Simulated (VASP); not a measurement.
# GaAs (Imm2) in VASP: further runs

One crystal, GaAs, is run at these levels: r2SCAN; tasks: single point.

Everything below comes from runs of VASP 6.6.1. Logs are shortened: lines on timing, memory, paths and dates and some standing lists are left out, and cuts for length are marked.

## Step 1: The cell of the first run

The structure is orthorhombic, space group Imm2 (No. 44). The conventional cell has a = 3.918 Å, b = 4.045 Å, c = 5.541 Å, α = 90.00°, β = 90.00°, γ = 90.00°. Ga (site symmetry mm2) is surrounded by 4 As at 2.41 to 2.44 Å. As (site symmetry mm2) is surrounded by 4 Ga at 2.41 to 2.44 Å.

## Step 2: Single point, r2SCAN (biaxial strain -2%)

POSCAR reads:

```
GaAs
1.0
   -1.9589071040     -2.7703130019      2.0223714918
    1.9589071040     -2.7703130019      2.0223714918
    0.0000000000     -0.0000000037      4.0447429888
Ga As
1 1
Direct
   -0.0023570355     -0.0023570355      0.0023570355
    0.7523570355      0.7523570355      0.7476429645
```

INCAR.step1 reads:

```
  PREC = Accurate
  ENCUT = 520
  ISMEAR = 0
  SIGMA = 0.01
  LREAL = F
  LASPH = T
  NELM = 60
  NBANDS = 16
  GGA = PE
  ALGO = Normal
  EDIFF = 1E-4
  LWAVE = T
  LCHARG = F
  LUSENCCL = F
```

INCAR.step2 reads:

```
  PREC = Accurate
  ENCUT = 520
  EDIFF = 1E-6
  ISMEAR = 0
  SIGMA = 0.01
  LREAL = F
  LASPH = T
  NELM = 60
  ALGO = Normal
  ISIF = 2
  LWAVE = F
  LCHARG = F
  METAGGA = R2SCAN
  LMIXTAU = T
  NBANDS = 16
  ISTART = 1
  LUSENCCL = F
```

KPOINTS reads:

```
regular mesh
0
Gamma
  6 6 6
```

Potentials or basis: VASP PAW PBE potentials, release 64 (Ga_d, As).

Launch:

```
cat potpaw_PBE.64/Ga_d/POTCAR potpaw_PBE.64/As/POTCAR > POTCAR
cp INCAR.step1 INCAR
mpirun -np 1 vasp_std > vasp.out
cp INCAR.step2 INCAR
mpirun -np 1 vasp_std > vasp.out
```

OUTCAR:

```text
PREC = Accurate
   ENCUT = 520
   EDIFF = 1E-6
   ISMEAR = 0
   LREAL = F
   LASPH = T
   NELM = 60
   ISIF = 2
   METAGGA = R2SCAN
   ISTART = 1

 ion  position               nearest neighbor table
   1  0.998  0.998  0.002-   2 2.41   2 2.41   2 2.44   2 2.44
   2  0.752  0.752  0.748-   1 2.41   1 2.41   1 2.44   1 2.44

  LATTYP: Found a body centered orthorhombic cell.
 ALAT       =     3.9178142080
 B/A-ratio  =     1.0323978561
 C/A-ratio  =     1.4142135655

  Lattice vectors:

 A1 = (   1.9589071040,   2.7703129982,   2.0223714970)
 A2 = (  -1.9589071040,   2.7703130019,  -2.0223714918)
 A3 = (  -1.9589071040,  -2.7703130019,   2.0223714918)

Analysis of symmetry for initial positions (statically):
=====================================================================
 Subroutine PRICEL returns:
 Original cell was already a primitive cell.

 Routine SETGRP: Setting up the symmetry group for a
 body centered orthorhombic supercell.

 Subroutine GETGRP returns: Found  4 space group operations
 (whereof  4 operations were pure point group operations)
 out of a pool of  8 trial point group operations.

The static configuration has the point symmetry C_2v.

Analysis of symmetry for dynamics (positions and initial velocities):
=====================================================================
 Subroutine PRICEL returns:
 Original cell was already a primitive cell.

 Routine SETGRP: Setting up the symmetry group for a
 body centered orthorhombic supercell.

 Subroutine GETGRP returns: Found  4 space group operations
 (whereof  4 operations were pure point group operations)
 out of a pool of  8 trial point group operations.

The dynamic configuration has the point symmetry C_2v.

 Subroutine INISYM returns: Found  4 space group operations
 (whereof  4 operations are pure point group operations),
 and found     1 'primitive' translations

----------------------------------------------------------------------------------------

                                     Primitive cell

  volume of cell :      43.8999

  direct lattice vectors                    reciprocal lattice vectors
    -1.958907104 -2.770313002  2.022371492    -0.255244365 -0.180485021 -0.000000000
     1.958907104 -2.770313002  2.022371492     0.255244365 -0.180485021 -0.000000000
     0.000000000 -0.000000004  4.044742989     0.000000000  0.180485021  0.247234498

  length of vectors
     3.949928812  3.949928812  4.044742989     0.312609227  0.312609227  0.306104132

  position of ions in fractional coordinates (direct lattice)
     0.997642965  0.997642965  0.002357035
     0.752357035  0.752357035  0.747642965

  ion indices of the primitive-cell ions
   primitive index   ion index
                 1           1
                 2           2

----------------------------------------------------------------------------------------

 KPOINTS: regular mesh

Automatic generation of k-mesh.
 Grid dimensions read from file:
 generate k-points for:    6    6    6

 Generating k-lattice:

  Cartesian coordinates                     Fractional coordinates (reciprocal lattice)
    -0.042540728 -0.030080837 -0.000000000     0.166666667  0.000000000  0.000000000
     0.042540728 -0.030080837 -0.000000000     0.000000000  0.166666667  0.000000000
     0.000000000  0.030080837  0.041205750    -0.000000000 -0.000000000  0.166666667

  Length of vectors
     0.052101538  0.052101538  0.051017355

  Shift w.r.t. Gamma in fractional coordinates (k-lattice)
     0.000000000  0.000000000  0.000000000

 Subroutine IBZKPT returns following result:
 ===========================================

 Found     46 irreducible k-points:

 Following reciprocal coordinates:
            Coordinates               Weight
  0.000000  0.000000  0.000000      1.000000
  0.166667  0.000000  0.000000      4.000000
  0.333333  0.000000  0.000000      4.000000
  0.500000  0.000000  0.000000      2.000000
  0.166667  0.166667  0.000000      2.000000
  0.333333  0.166667  0.000000      4.000000
[... 16 lines left out ...]
 -0.166667  0.333333  0.166667      4.000000
  0.500000  0.500000  0.166667      4.000000
 [... further k-points ...]
   k-points           NKPTS =     46   k-points in BZ     NKDIM =     46   number of bands    NBANDS=     16
   number of dos      NEDOS =    301   number of ions     NIONS =      2
   total plane-waves  NPLWV =  27000
   dimension x,y,z NGX =    30 NGY =   30 NGZ =   30
   dimension x,y,z NGXF=    60 NGYF=   60 NGZF=   60
   ions per type =               1   1
   NGX,Y,Z   is equivalent  to a cutoff of  12.63, 12.63, 12.33 a.u.
   NGXF,Y,Z  is equivalent  to a cutoff of  25.25, 25.25, 24.66 a.u.
 SYSTEM =  unknown system
   PREC   = accura    normal or accurate (medium, high low for compatibility)
   ISTART =      1    job   : 0-new  1-cont  2-samecut
   ICHARG =      0    charge: 1-file 2-atom 10-const
   ISPIN  =      1    spin polarized calculation?
   LNONCOLLINEAR =      F non collinear calculations
   LSORBIT =      F    spin-orbit coupling
   LASPH  =      T    aspherical Exc in radial PAW
   ENCUT  =  520.0 eV  38.22 Ry    6.18 a.u.   7.34  7.34  7.52*2*pi/ulx,y,z
   NELM   =     60;   NELMIN=  2; NELMDL=  0     # of ELM steps
   EDIFF  = 0.1E-05   stopping-criterion for ELM
   LREAL  =      F    real-space projection
   EDIFFG = 0.1E-04   stopping-criterion for IOM
   NSW    =      0    number of steps for IOM
   IBRION =     -1    ionic relax: 0-MD 1-quasi-New 2-CG
   NFREE  =      0    steps in history (QN), initial steepest desc. (CG)
   ISIF   =      2    stress and relaxation
   ISYM   =      2    0-nonsym 1-usesym 2-fastsym
   POTIM  = 0.5000    time-step for ionic-motion
   TEBEG  =    0.0;   TEEND  =   0.0 temperature during run
   PSTRESS=    0.0 pullay stress
   NELECT =      18.0000    total number of electrons
   NUPDOWN=      -1.0000    fix difference up-down
   EMIN   =  10.00;   EMAX   =-10.00  energy-range for DOS
   EFERMI =   0.00;   METHOD = LEGACY
   ISMEAR =     0;   SIGMA  =   0.01  broadening in eV -4-tet -1-fermi 0-gaus
   EFERMI_NEDOS =   21; number of points for ismear=-14 and -15
   IALGO  =     38    algorithm
   IMIX   =      4    mixing-type and parameters
     AMIX     =   0.40;   BMIX     =  1.00
     AMIX_MAG =   1.60;   BMIX_MAG =  1.00
[... 34 lines left out ...]
 Fermi energy:         4.1569691123

 k-point     1 :       0.0000    0.0000    0.0000
  band No.  band energies     occupation
      1     -11.3370      2.00000
      2     -11.3356      2.00000
      3     -11.3325      2.00000
      4     -11.2391      2.00000
      5     -11.2363      2.00000
      6      -9.4643      2.00000
[... 8 lines left out ...]
     15      14.5100      0.00000
     16      14.8082      0.00000

 k-point     2 :       0.1667    0.0000    0.0000
  band No.  band energies     occupation
      1     -11.3668      2.00000
      2     -11.3281      2.00000
      3     -11.3265      2.00000
      4     -11.2391      2.00000
      5     -11.2366      2.00000
      6      -9.1016      2.00000
[... 8 lines left out ...]
     15      13.6696      0.00000
     16      13.7266      0.00000

 k-point     3 :       0.3333    0.0000    0.0000
  band No.  band energies     occupation
      1     -11.4179      2.00000
      2     -11.3158      2.00000
      3     -11.3147      2.00000
      4     -11.2364      2.00000
      5     -11.2346      2.00000
      6      -8.1639      2.00000
[... 8 lines left out ...]
     15      14.0840      0.00000
     16      14.4423      0.00000

 k-point     4 :       0.5000    0.0000    0.0000
  band No.  band energies     occupation
      1     -11.4400      2.00000
      2     -11.3112      2.00000
      3     -11.3104      2.00000
      4     -11.2333      2.00000
      5     -11.2319      2.00000
      6      -7.4499      2.00000
[... 8 lines left out ...]
     15      16.5751      0.00000
     16      16.8816      0.00000

 k-point     5 :       0.1667    0.1667    0.0000
  band No.  band energies     occupation
      1     -11.3774      2.00000
      2     -11.3235      2.00000
      3     -11.3208      2.00000
      4     -11.2460      2.00000
      5     -11.2323      2.00000
      6      -8.9863      2.00000
[... 8 lines left out ...]
     15      14.5331      0.00000
     16      14.9979      0.00000

 k-point     6 :       0.3333    0.1667    0.0000
  band No.  band energies     occupation
      1     -11.4173      2.00000
      2     -11.3125      2.00000
      3     -11.3070      2.00000
      4     -11.2492      2.00000
      5     -11.2293      2.00000
      6      -8.2336      2.00000
[... 8 lines left out ...]
     15      15.4292      0.00000
     16      15.5867      0.00000

 k-point     7 :       0.5000    0.1667    0.0000
  band No.  band energies     occupation
      1     -11.4428      2.00000
      2     -11.3074      2.00000
      3     -11.3011      2.00000
      4     -11.2429      2.00000
      5     -11.2301      2.00000
      6      -7.3151      2.00000
[... 8 lines left out ...]
     15      16.5527      0.00000
     16      16.5835      0.00000

 k-point     8 :      -0.3333    0.1667    0.0000
  band No.  band energies     occupation
      1     -11.4365      2.00000
      2     -11.3075      2.00000
      3     -11.3059      2.00000
      4     -11.2372      2.00000
      5     -11.2362      2.00000
      6      -7.5664      2.00000
[... 8 lines left out ...]
     15      14.9651      0.00000
     16      16.9398      0.00000

 k-point     9 :      -0.1667    0.1667    0.0000
  band No.  band energies     occupation
      1     -11.4028      2.00000
      2     -11.3195      2.00000
      3     -11.3134      2.00000
      4     -11.2403      2.00000
      5     -11.2357      2.00000
      6      -8.5373      2.00000
[... 8 lines left out ...]
     15      14.7780      0.00000
     16      15.6884      0.00000
[... 172 lines left out ...]
 k-point    19 :      -0.1667    0.0000    0.1667
  band No.  band energies     occupation
      1     -11.3981      2.00000
      2     -11.3195      2.00000
      3     -11.3162      2.00000
      4     -11.2423      2.00000
      5     -11.2343      2.00000
      6      -8.5632      2.00000
[... 8 lines left out ...]
     15      14.6037      0.00000
     16      15.4730      0.00000

 k-point    20 :       0.3333    0.3333    0.1667
  band No.  band energies     occupation
      1     -11.4149      2.00000
      2     -11.3108      2.00000
      3     -11.3091      2.00000
      4     -11.2501      2.00000
      5     -11.2288      2.00000
      6      -8.2566      2.00000
[... 8 lines left out ...]
     15      15.5185      0.00000
     16      15.6687      0.00000

 k-point    21 :       0.5000    0.3333    0.1667
  band No.  band energies     occupation
      1     -11.4407      2.00000
      2     -11.3034      2.00000
      3     -11.2943      2.00000
      4     -11.2525      2.00000
      5     -11.2284      2.00000
      6      -7.4562      2.00000
[... 8 lines left out ...]
     15      16.0063      0.00000
     16      18.1149      0.00000

 k-point    22 :      -0.3333    0.3333    0.1667
  band No.  band energies     occupation
      1     -11.4518      2.00000
      2     -11.3019      2.00000
      3     -11.2880      2.00000
      4     -11.2477      2.00000
      5     -11.2324      2.00000
      6      -6.8613      2.00000
[... 8 lines left out ...]
     15      17.0208      0.00000
     16      17.5929      0.00000

 k-point    23 :      -0.1667    0.3333    0.1667
  band No.  band energies     occupation
      1     -11.4440      2.00000
      2     -11.3018      2.00000
      3     -11.2941      2.00000
      4     -11.2493      2.00000
      5     -11.2303      2.00000
      6      -7.4293      2.00000
[... 8 lines left out ...]
     15      16.1183      0.00000
     16      18.2876      0.00000

 k-point    24 :       0.5000    0.5000    0.1667
  band No.  band energies     occupation
      1     -11.4573      2.00000
      2     -11.2883      2.00000
      3     -11.2862      2.00000
      4     -11.2620      2.00000
      5     -11.2239      2.00000
      6      -6.9762      2.00000
[... 8 lines left out ...]
     15      17.1062      0.00000
     16      17.9734      0.00000

 [... further k-points ...]
[... 5 lines left out ...]
  --------------------------------------------------------------------------------------
  -------------------------------------------------------------------------------------
  Total        1.2480172      0.9829535      0.1672907      0.0000000      0.0000000     -0.0000000
  in kB       45.5478133     35.8740127      6.1054653      0.0000000      0.0000000     -0.0000000
  external PRESSURE =      29.1757638 kB  Pullay stress =       0.0000000 kB

 VOLUME and BASIS-vectors are now :
 -----------------------------------------------------------------------------
  energy-cutoff  :      520.00
  volume of cell :       43.90
      direct lattice vectors                 reciprocal lattice vectors
    -1.958907104 -2.770313002  2.022371492    -0.255244365 -0.180485021 -0.000000000
     1.958907104 -2.770313002  2.022371492     0.255244365 -0.180485021 -0.000000000
     0.000000000 -0.000000004  4.044742989     0.000000000  0.180485021  0.247234498

 POSITION                                       TOTAL-FORCE (eV/Angst)
 -----------------------------------------------------------------------------------
      0.00000     -5.52757      4.04474         0.000000     -0.001259     -0.000000
      0.00000     -4.16853      6.06711         0.000000      0.001259      0.000000
 -----------------------------------------------------------------------------------
    total drift:                                0.000000      0.000255      0.000029

  FREE ENERGIE OF THE ION-ELECTRON SYSTEM (eV)
  ---------------------------------------------------
  free  energy   TOTEN  =       -27.0115855216 eV

  energy  without entropy=      -27.0115855216  energy(sigma->0) =      -27.01158552
```

Wall time 2.2 min (1 × NVIDIA H100 80GB with 1 thread of AMD EPYC 7R13 (Zen 3), shared host); peak memory 1.2 GiB.

What came out:

| Property | Result |
| --- | --- |
| Free energy | -27.0116 eV |
| Pressure | 2.9 GPa |
| Band gap on the k mesh | 1.09 eV, direct |

Levels at points of the mesh, in eV from the valence-band top:
```csv
k point,band 5,band 6,band 7,band 8,band 9,band 10,band 11,band 12,band 13,band 14
"(0.00, 0.00, 0.00)",-15.30,-13.53,-0.26,-0.05,0.00,1.09,3.79,3.95,4.13,8.26
"(0.50, 0.00, 0.00)",-15.30,-11.52,-7.05,-1.53,-1.30,1.16,4.71,4.93,8.13,11.36
"(0.50, 0.50, 0.00)",-15.29,-10.73,-7.17,-3.25,-2.86,1.33,1.92,10.90,11.10,12.01
"(0.00, 0.00, 0.50)",-15.30,-11.65,-7.12,-1.26,-1.24,1.52,4.96,4.98,8.31,11.05
"(0.50, 0.00, 0.50)",-15.29,-10.79,-7.27,-2.95,-2.94,1.63,1.88,10.78,10.96,12.01
```

Caveat: the PAW data sets were made with another functional, which shifts forces and pressure a little.

## Step 3: Single point, r2SCAN (biaxial strain -1%)

POSCAR reads:

```
GaAs
1.0
   -1.9788959520     -2.7985815018      2.0099888380
    1.9788959520     -2.7985815018      2.0099888380
    0.0000000000     -0.0000000036      4.0199776810
Ga As
1 1
Direct
   -0.0010945340     -0.0010945340      0.0010945340
    0.7510945340      0.7510945340      0.7489054660
```

INCAR.step1 reads:

```
SYSTEM = GaAs
PREC = Accurate
ENCUT = 520
ISMEAR = 0
SIGMA = 0.01
LREAL = .FALSE.
LASPH = .TRUE.
NELM = 80
NBANDS = 16
GGA = PE
ALGO = Normal
EDIFF = 1E-4
LWAVE = .TRUE.
LCHARG = .FALSE.
LUSENCCL = .FALSE.
```

INCAR.step2 reads:

```
SYSTEM = GaAs
PREC = Accurate
ENCUT = 520
EDIFF = 1E-6
ISMEAR = 0
SIGMA = 0.01
LREAL = .FALSE.
LASPH = .TRUE.
NELM = 80
ALGO = Normal
ISIF = 2
LWAVE = .FALSE.
LCHARG = .TRUE.
METAGGA = R2SCAN
LMIXTAU = .TRUE.
LELF = .TRUE.
LVHAR = .TRUE.
NBANDS = 16
ISTART = 1
LUSENCCL = .FALSE.
```

KPOINTS reads:

```
regular mesh
0
G
  6 6 6
  0 0 0
```

Potentials or basis: VASP PAW PBE potentials, release 64 (Ga_d, As).

Launch:

```
cat potpaw_PBE.64/Ga_d/POTCAR potpaw_PBE.64/As/POTCAR > POTCAR
cp INCAR.step1 INCAR
mpirun -np 1 vasp_std > vasp.out
cp INCAR.step2 INCAR
mpirun -np 1 vasp_std > vasp.out
```

Wall time 2.2 min (1 × NVIDIA H100 80GB with 1 thread of AMD EPYC 7R13 (Zen 3), shared host); peak memory 1.2 GiB.

It converged, with:

```
Free energy            : -27.0284 eV
Pressure               : 1.8 GPa
Band gap on the k mesh : 1.06 eV, direct
```

Forces in eV/Å, atoms in the order of the input:
```
Ga   0.000 -0.003  0.000
As   0.000  0.003  0.000
```

Stress tensor (GPa, compression positive):
```
2.54 0.00 0.00
0.00 2.10 0.00
0.00 0.00 0.62
```

Levels at points of the mesh, in eV from the valence-band top:
```
           k point  band 7  band 8  band 9  band 10  band 11  band 12
(0.00, 0.00, 0.00)   -0.13   -0.02    0.00     1.06     3.92     3.98
(0.50, 0.00, 0.00)   -6.93   -1.35   -1.24     1.27     4.85     4.95
(0.50, 0.50, 0.00)   -7.08   -3.01   -2.82     1.57     1.91    10.89
(0.00, 0.00, 0.50)   -6.97   -1.22   -1.21     1.44     4.97     4.98
(0.50, 0.00, 0.50)   -7.13   -2.86   -2.86     1.69     1.92    10.87
```

Caveat: the PAW data sets were made with another functional, which shifts forces and pressure a little. A k mesh can miss the band edges.

## Step 4: Single point, r2SCAN (biaxial strain +1%)

POSCAR reads:

```
GaAs
1.0
   -2.0188736480     -2.8551185017      1.9889796964
    2.0188736480     -2.8551185017      1.9889796964
    0.0000000000     -0.0000000034      3.9779593977
Ga As
1 1
Direct
    0.0009341561      0.0009341561     -0.0009341561
    0.7490658439      0.7490658439      0.7509341561
```

INCAR.step1 reads:

```
PREC = Accurate
ENCUT = 520
ISMEAR = 0
SIGMA = 0.01
LREAL = F
LASPH = T
NELM = 60
NBANDS = 16
GGA = PE
ALGO = Normal
EDIFF = 1E-4
LWAVE = T
LCHARG = F
LUSENCCL = F
```

INCAR.step2 reads:

```
PREC = Accurate
ENCUT = 520
EDIFF = 1E-7
ISMEAR = 0
SIGMA = 0.01
LREAL = F
LASPH = T
NELM = 60
ALGO = Normal
ISIF = 2
LWAVE = F
LCHARG = F
METAGGA = R2SCAN
LMIXTAU = T
NBANDS = 16
ISTART = 1
LUSENCCL = F
```

KPOINTS reads:

```
regular mesh
0
Gamma
  6 6 6
```

Launch:

```
cat potpaw_PBE.64/Ga_d/POTCAR potpaw_PBE.64/As/POTCAR > POTCAR
cp INCAR.step1 INCAR
mpirun -np 1 vasp_std > vasp.out
cp INCAR.step2 INCAR
mpirun -np 1 vasp_std > vasp.out
```

Wall time 2.1 min (1 × NVIDIA H100 80GB with 1 thread of AMD EPYC 7R13 (Zen 3), shared host); peak memory 1.2 GiB.

The run converged. Its results:

| Property | Result |
| --- | --- |
| Free energy | -27.0334 eV |
| Pressure | -0.5 GPa |
| Band gap on the k mesh | 0.80 eV, direct |

Forces on the atoms (eV/Å):
```
Ga   0.000  0.003  0.000
As   0.000 -0.003  0.000
```

Stress tensor (GPa, compression positive):
```
-1.22  0.00  0.00
 0.00 -0.82  0.00
 0.00  0.00  0.59
```

Levels at points of the mesh, in eV from the valence-band top:
```csv
k point,band 6,band 7,band 8,band 9,band 10,band 11,band 12,band 13
"(0.00, 0.00, 0.00)",-13.17,-0.11,-0.11,0.00,0.80,3.87,3.98,4.04
"(0.50, 0.00, 0.00)",-11.40,-6.82,-1.25,-1.14,1.31,4.90,4.99,8.24
"(0.50, 0.50, 0.00)",-10.63,-7.03,-2.85,-2.67,1.68,1.99,10.62,10.70
"(0.00, 0.00, 0.50)",-11.34,-6.79,-1.28,-1.26,1.17,4.87,4.87,8.15
"(0.50, 0.00, 0.50)",-10.60,-6.98,-2.81,-2.81,1.69,1.85,10.63,10.65
```

Caveat: the PAW data sets were made with another functional, which shifts forces and pressure a little.

## Step 5: Summary

| cell | gap on the mesh (eV) | pressure (GPa) |
| --- | --- | --- |
| biaxial strain -2% | 1.09 | 2.9 |
| biaxial strain -1% | 1.06 | 1.8 |
| biaxial strain +1% | 0.80 | -0.5 |

Alike in all rows: task single point; level r2SCAN; potentials or basis VASP PAW PBE potentials, release 64 (Ga_d, As); no spin polarisation; k mesh 6 × 6 × 6; cutoff (eV) 520; smearing gaussian 0.01 eV.

Caveats: the PAW data sets were made with another functional, which shifts forces and pressure a little.

Absolute energies hang on the potentials; compare differences alone.
